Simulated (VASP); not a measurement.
# TiRe (Pm-3m) in VASP: further runs, part 2 of 2

VASP 6.6.1. The steps go on from the part before.

## 4. Single point, r2SCAN

The input, POSCAR:

```
TiRe
1.0
    3.1180000000      0.0000000000      0.0000000000
    0.0000000000      3.1180000000      0.0000000000
    0.0000000000      0.0000000000      3.1180000000
Ti Re
1 1
Direct
    0.5000000000      0.5000000000      0.5000000000
    0.0000000000      0.0000000000      0.0000000000
```

The input, INCAR.step1:

```
SYSTEM = TiRe
ALGO = Normal
EDIFF = 1E-5
ENCUT = 660
GGA = PE
GGA_COMPAT = .FALSE.
ISMEAR = -1
LASPH = .TRUE.
LCHARG = .FALSE.
LREAL = .FALSE.
LWAVE = .TRUE.
NBANDS = 16
NELM = 120
PREC = Accurate
SIGMA = 0.1
```

The input, INCAR.step2:

```
SYSTEM = TiRe
ALGO = Normal
EDIFF = 1E-6
ENCUT = 660
GGA_COMPAT = .FALSE.
ISIF = 2
ISMEAR = -1
ISTART = 1
LASPH = .TRUE.
LCHARG = .FALSE.
LMIXTAU = .TRUE.
LREAL = .FALSE.
LWAVE = .FALSE.
METAGGA = R2SCAN
NBANDS = 16
NELM = 120
PREC = Accurate
SIGMA = 0.1
```

The input, KPOINTS:

```
k-points
0
G
  9 9 9
  0 0 0
```

Potentials or basis: VASP PAW PBE potentials, release 64 (Ti_sv, Re).

The run is started by

```sh
$ cat potpaw_PBE.64/Ti_sv/POTCAR potpaw_PBE.64/Re/POTCAR > POTCAR
$ cp INCAR.step1 INCAR
$ mpirun -np 1 vasp_std > vasp.out
$ cp INCAR.step2 INCAR
$ mpirun -np 1 vasp_std > vasp.out
```

OUTCAR:

```text
SYSTEM = TiRe
   EDIFF = 1E-6
   ENCUT = 660
   ISIF = 2
   ISMEAR = -1
   ISTART = 1
   LASPH = .TRUE.
   LREAL = .FALSE.
   METAGGA = R2SCAN
   NELM = 120
   PREC = Accurate

 ion  position               nearest neighbor table
   1  0.500  0.500  0.500-   2 2.70   2 2.70   2 2.70   2 2.70   2 2.70   2 2.70   2 2.70   2 2.70

   2  0.000  0.000  0.000-   1 2.70   1 2.70   1 2.70   1 2.70   1 2.70   1 2.70   1 2.70   1 2.70

  LATTYP: Found a simple cubic cell.
 ALAT       =     3.1180000000

  Lattice vectors:

 A1 = (   3.1180000000,   0.0000000000,   0.0000000000)
 A2 = (   0.0000000000,   3.1180000000,   0.0000000000)
 A3 = (   0.0000000000,   0.0000000000,   3.1180000000)

Analysis of symmetry for initial positions (statically):
=====================================================================
 Subroutine PRICEL returns:
 Original cell was already a primitive cell.

 Routine SETGRP: Setting up the symmetry group for a
 simple cubic supercell.

 Subroutine GETGRP returns: Found 48 space group operations
 (whereof 48 operations were pure point group operations)
 out of a pool of 48 trial point group operations.

The static configuration has the point symmetry O_h .

Analysis of symmetry for dynamics (positions and initial velocities):
=====================================================================
 Subroutine PRICEL returns:
 Original cell was already a primitive cell.

 Routine SETGRP: Setting up the symmetry group for a
 simple cubic supercell.

 Subroutine GETGRP returns: Found 48 space group operations
 (whereof 48 operations were pure point group operations)
 out of a pool of 48 trial point group operations.

The dynamic configuration has the point symmetry O_h .

 Subroutine INISYM returns: Found 48 space group operations
 (whereof 48 operations are pure point group operations),
 and found     1 'primitive' translations

[... 106 lines left out ...]
   NUPDOWN=      -1.0000    fix difference up-down
   EMIN   =  10.00;   EMAX   =-10.00  energy-range for DOS
   EFERMI =   0.00;   METHOD = LEGACY
   ISMEAR =    -1;   SIGMA  =   0.10  broadening in eV -4-tet -1-fermi 0-gaus
   EFERMI_NEDOS =   21; number of points for ismear=-14 and -15
   IALGO  =     38    algorithm
   IMIX   =      4    mixing-type and parameters
     AMIX     =   0.40;   BMIX     =  1.00
     AMIX_MAG =   1.60;   BMIX_MAG =  1.00
  volume/ion in A,a.u.               =      15.16       102.28
  Fermi-wavevector in a.u.,A,eV,Ry     =   1.401038  2.647578 26.706978  1.962908
  Thomas-Fermi vector in A             =   2.523939
   LORBIT       =      0    0 simple, 1 ext, 2 COOP (PROOUT), +10 PAW based schemes
   METAGGA = R2SCAN    functional components
   LHFCALC =     F    Hartree Fock is set to
   AEXX    =    0.0000 exact exchange contribution
   IVDW    =     0    specifies the selected vdW correction
   LEPSILON=     F    determine dielectric tensor
   LRPA    =     F    only Hartree local field effects (RPA)
 non-spin polarized calculation
  energy-cutoff  :      660.00
  volume of cell :       30.31
 maximum number of plane-waves:      1189
 NGX is ok and might be reduce to    28
   NGX = 13   NGY = 13   NGZ = 13

 number of electron      18.9999999 magnetization

 Free energy of the ion-electron system (eV)
  ---------------------------------------------------
  ext. energy  EPLUGINS =         0.00000000
  ---------------------------------------------------
  free energy    TOTEN  =       -66.32657091 eV

  energy without entropy =      -66.27572132  energy(sigma->0) =      -66.30114612

 E-fermi :   8.0426     XC(G=0): -13.9839

 val. band max:        8.0387880302   @ k =   0.0000   0.0000   0.0000
 cond. band min:       8.0817079805   @ k =   0.4444   0.4444   0.2222
 fundamental gap:      0.0429199503
 Fermi energy:         8.0425525867

 k-point     1 :       0.0000    0.0000    0.0000
  band No.  band energies     occupation
      1     -50.3734      2.00000
      2     -25.5009      2.00000
      3     -25.5009      2.00000
      4     -25.5009      2.00000
      5       0.0012      2.00000
      6       3.7770      2.00000
[... 433 lines left out ...]
      3     -25.6337      2.00000
      4     -25.5028      2.00000
      5       3.7554      2.00000
      6       4.1969      2.00000
[... 8 lines left out ...]
     15      13.3251      0.00000
     16      14.3504      0.00000

 [... further k-points ...]
[... 5 lines left out ...]
  --------------------------------------------------------------------------------------
  -------------------------------------------------------------------------------------
  Total       -0.5013210     -0.5013210     -0.5013210      0.0000000      0.0000000     -0.0000000
  in kB      -26.4970869    -26.4970869    -26.4970869      0.0000000      0.0000000     -0.0000000
  external PRESSURE =     -26.4970869 kB  Pullay stress =       0.0000000 kB

 VOLUME and BASIS-vectors are now :
 -----------------------------------------------------------------------------
  energy-cutoff  :      660.00
  volume of cell :       30.31
      direct lattice vectors                 reciprocal lattice vectors
     3.118000000  0.000000000  0.000000000     0.320718409  0.000000000  0.000000000
     0.000000000  3.118000000  0.000000000     0.000000000  0.320718409  0.000000000
     0.000000000  0.000000000  3.118000000     0.000000000  0.000000000  0.320718409

 POSITION                                       TOTAL-FORCE (eV/Angst)
 -----------------------------------------------------------------------------------
      1.55900      1.55900      1.55900         0.000000      0.000000      0.000000
      0.00000      0.00000      0.00000         0.000000      0.000000      0.000000
 -----------------------------------------------------------------------------------
    total drift:                                0.000000      0.000000      0.000000

  FREE ENERGIE OF THE ION-ELECTRON SYSTEM (eV)
  ---------------------------------------------------
  free  energy   TOTEN  =       -66.3265709057 eV

  energy  without entropy=      -66.2757213247  energy(sigma->0) =      -66.30114612
```

Run time: 67 s. Hardware: 1 thread of Intel Xeon Platinum 8488C (Sapphire Rapids), shared host; peak memory 0.18 GiB.

Results:

```yaml
Free_energy: -66.3266 eV
Pressure: -2.6 GPa
Band_gap_on_the_k_mesh: zero (an odd number of electrons rules out a gap without spin polarisation)
```

Caveat: the PAW data sets were made with another functional, which shifts forces and pressure a little; spin-orbit coupling is left out, which moves the levels of the heavy elements.

## 5. Summary

| k mesh | gap on the mesh (eV) | pressure (GPa) |
| --- | --- | --- |
| 6 × 6 × 6 | none | -2.8 |
| 7 × 7 × 7 | none | -2.5 |
| 9 × 9 × 9 | none | -2.6 |

Alike in all rows: task single point; level r2SCAN; potentials or basis VASP PAW PBE potentials, release 64 (Ti_sv, Re); no spin polarisation; cell as given; cutoff (eV) 660; smearing fermi-dirac 0.1 eV.

Caveats: the PAW data sets were made with another functional, which shifts forces and pressure a little; spin-orbit coupling is left out, which moves the levels of the heavy elements.

Total energies depend on the potentials used, so only differences within one code and one set of settings carry meaning.

The gap in the log of VASP goes by the Fermi energy; the results here count the filled bands.